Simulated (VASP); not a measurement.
# YTe (I4/mmm) in VASP: notebook, part 2 of 2

VASP 6.6.1.

## 4. Single point, PBEsol (strain -0.040 along x and y, +0.080 along z)

Input file INCAR:

```
PREC = Accurate ; ENCUT = 520
EDIFF = 1E-6 ; ISMEAR = 0
SIGMA = 0.15 ; LREAL = F
LASPH = T ; NELM = 60
ALGO = Normal ; ISIF = 2
LWAVE = F ; LCHARG = F
GGA = PS ; NBANDS = 16
```

Input file KPOINTS:

```
Automatic mesh
0
Gamma
  14 14 14
```

Input file POSCAR:

```
YTe
1.0
    0.0000000000      2.9256000000      3.2913000000
    2.9256000000      0.0000000000      3.2913000000
    2.9256000000      2.9256000000      0.0000000000
Y Te
1 1
Direct
    0.0000000000      0.0000000000      0.0000000000
    0.5000000000      0.5000000000      0.5000000000
```

Potentials or basis: VASP PAW PBE potentials, release 64 (Y_sv, Te).

Run with:

```bash
$ cat potpaw_PBE.64/Y_sv/POTCAR potpaw_PBE.64/Te/POTCAR > POTCAR
$ mpirun -np 1 vasp_std > vasp.out
```

OUTCAR:

```text
PREC = Accurate
   ENCUT = 520
   EDIFF = 1E-6
   ISMEAR = 0
   LREAL = F
   LASPH = T
   NELM = 60
   ISIF = 2
   GGA = PS

 ion  position               nearest neighbor table
   1  0.000  0.000  0.000-   2 2.93   2 2.93   2 2.93   2 2.93   2 3.29   2 3.29
   2  0.500  0.500  0.500-   1 2.93   1 2.93   1 2.93   1 2.93   1 3.29   1 3.29

  LATTYP: Found a body centered tetragonal cell.
 ALAT       =     4.1374231981
 C/A-ratio  =     1.5909902577

  Lattice vectors:

 A1 = (  -2.9256000000,   0.0000000000,   3.2913000000)
 A2 = (   2.9256000000,   0.0000000000,   3.2913000000)
 A3 = (   0.0000000000,   2.9256000000,  -3.2913000000)

Analysis of symmetry for initial positions (statically):
=====================================================================
 Subroutine PRICEL returns:
 Original cell was already a primitive cell.

 Routine SETGRP: Setting up the symmetry group for a
 body centered tetragonal supercell.

 Subroutine GETGRP returns: Found 16 space group operations
 (whereof 16 operations were pure point group operations)
 out of a pool of 16 trial point group operations.

[... 162 lines left out ...]

 E-fermi :   6.9044     XC(G=0): -10.0388

 val. band max:        6.9022875925   @ k =   0.5000   0.0714   0.2143
 cond. band min:       6.9123229023   @ k =  -0.2143   0.0714   0.2143
 fundamental gap:      0.0100353098
 Fermi energy:         6.9044068192

 k-point     1 :       0.0000    0.0000    0.0000
  band No.  band energies     occupation
      1     -36.6994      2.00000
      2     -16.7397      2.00000
      3     -16.7397      2.00000
      4     -16.7300      2.00000
      5      -6.4037      2.00000
      6       4.6038      2.00000
[... 433 lines left out ...]
      3     -16.7498      2.00000
      4     -16.7459      2.00000
      5      -5.9548      2.00000
      6       2.2064      2.00000
[... 8 lines left out ...]
     15      11.9821      0.00000
     16      13.8459      0.00000

 [... further k-points ...]

------------------------ aborting loop because EDIFF is reached ----------------------------------------

  FORCE on cell =-STRESS in cart. coord.  units (eV):
  Direction    XX          YY          ZZ          XY          YZ          ZX
  --------------------------------------------------------------------------------------
  -------------------------------------------------------------------------------------
  Total        2.6360106      2.6360106     -2.7189940      0.0000000      0.0000000     -0.0000000
  in kB       74.9601364     74.9601364    -77.3199341      0.0000000      0.0000000     -0.0000000
  external PRESSURE =      24.2001129 kB  Pullay stress =       0.0000000 kB

 VOLUME and BASIS-vectors are now :
 -----------------------------------------------------------------------------
  energy-cutoff  :      520.00
  volume of cell :       56.34
      direct lattice vectors                 reciprocal lattice vectors
     0.000000000  2.925600000  3.291300000    -0.170905113  0.170905113  0.151915656
     2.925600000  0.000000000  3.291300000     0.170905113 -0.170905113  0.151915656
     2.925600000  2.925600000  0.000000000     0.170905113  0.170905113 -0.151915656

 POSITION                                       TOTAL-FORCE (eV/Angst)
 -----------------------------------------------------------------------------------
      0.00000      0.00000      0.00000         0.000000     -0.000000      0.000000
      2.92560      2.92560      3.29130         0.000000      0.000000     -0.000000
 -----------------------------------------------------------------------------------
    total drift:                               -0.000000      0.000000      0.000000

  FREE ENERGIE OF THE ION-ELECTRON SYSTEM (eV)
  ---------------------------------------------------
  free  energy   TOTEN  =       -12.8676119003 eV

  energy  without entropy=      -12.8536250697  energy(sigma->0) =      -12.86061848
```

OSZICAR:

```text
N       E                     dE             d eps       ncg     rms          rms(c)
DAV:   1     0.559192572857E+02    0.55919E+02   -0.75468E+03  7816   0.940E+02
DAV:   2    -0.102548430200E+02   -0.66174E+02   -0.62801E+02 10520   0.191E+02
DAV:   3    -0.132876379561E+02   -0.30328E+01   -0.30100E+01 11008   0.314E+01
DAV:   4    -0.133814013560E+02   -0.93763E-01   -0.93720E-01 10184   0.549E+00
DAV:   5    -0.133831315398E+02   -0.17302E-02   -0.17301E-02 10968   0.656E-01    0.252E+01
DAV:   6    -0.129355687988E+02    0.44756E+00   -0.57768E-01  8928   0.431E+00    0.175E+01
DAV:   7    -0.128899488772E+02    0.45620E-01   -0.49736E-01 10832   0.395E+00    0.278E+00
DAV:   8    -0.128681574610E+02    0.21791E-01   -0.12708E-01  8592   0.215E+00    0.316E-01
DAV:   9    -0.128677084433E+02    0.44902E-03   -0.63041E-03  9120   0.530E-01    0.220E-01
DAV:  10    -0.128676100498E+02    0.98394E-04   -0.50744E-04  9944   0.129E-01    0.184E-01
DAV:  11    -0.128676139745E+02   -0.39247E-05   -0.54730E-05  8448   0.609E-02    0.288E-02
DAV:  12    -0.128676121875E+02    0.17869E-05   -0.11293E-05  9448   0.209E-02    0.332E-02
DAV:  13    -0.128676119003E+02    0.28727E-06   -0.15047E-06  8120   0.848E-03
   1 F= -.12867612E+02 E0= -.12860618E+02  d E =-.139868E-01
```

Wall time 4.1 min (1 thread of Intel Xeon Platinum 8375C at 2.90GHz (Ice Lake), shared host); peak memory 0.4 GiB.

Results:

```
Free energy            : -12.8676 eV
Pressure               : 2.4 GPa
Band gap on the k mesh : zero (an odd number of electrons rules out a gap without spin polarisation)
```

Stress tensor (GPa, compression positive):
```
 7.50  0.00  0.00
 0.00  7.50  0.00
 0.00  0.00 -7.73
```

Caveat: the cell differs from its parent crystal (strain -0.040 along x and y, +0.080 along z); the stress differs along the axes, from -8 to 7 GPa; the PAW data sets were made with another functional, which shifts forces and pressure a little; spin-orbit coupling is left out, which moves the levels of the heavy elements; an odd number of electrons without spin polarisation forces a metal; a magnetic or distorted state may lie lower.

## 5. Overview

```tsv
cell	gap on the mesh (eV)	pressure (GPa)
a = 4.224, b = 4.224, c = 4.310 Å, angles 59.3, 59.3, 61.3°, 2 atoms	none	3.0
a = 4.313, b = 4.313, c = 4.137 Å, angles 61.3, 61.3, 57.3°, 2 atoms	none	4.0
a = 4.404, b = 4.404, c = 4.137 Å, angles 62.0, 62.0, 56.0°, 2 atoms	none	2.4
```

Alike in all rows: task single point; level PBEsol; potentials or basis VASP PAW PBE potentials, release 64 (Y_sv, Te); no spin polarisation; k mesh 14 × 14 × 14; cutoff (eV) 520; smearing gaussian 0.15 eV.

Caveats: the PAW data sets were made with another functional, which shifts forces and pressure a little; spin-orbit coupling is left out, which moves the levels of the heavy elements; an odd number of electrons without spin polarisation forces a metal; a magnetic or distorted state may lie lower; the stress differs along the axes, from 0 to 8 GPa (at least some runs); the stress differs along the axes, from -5 to 8 GPa (at least some runs); the stress differs along the axes, from -8 to 7 GPa (at least some runs).

Total energies depend on the potentials used, so only differences within one code and one set of settings carry meaning.
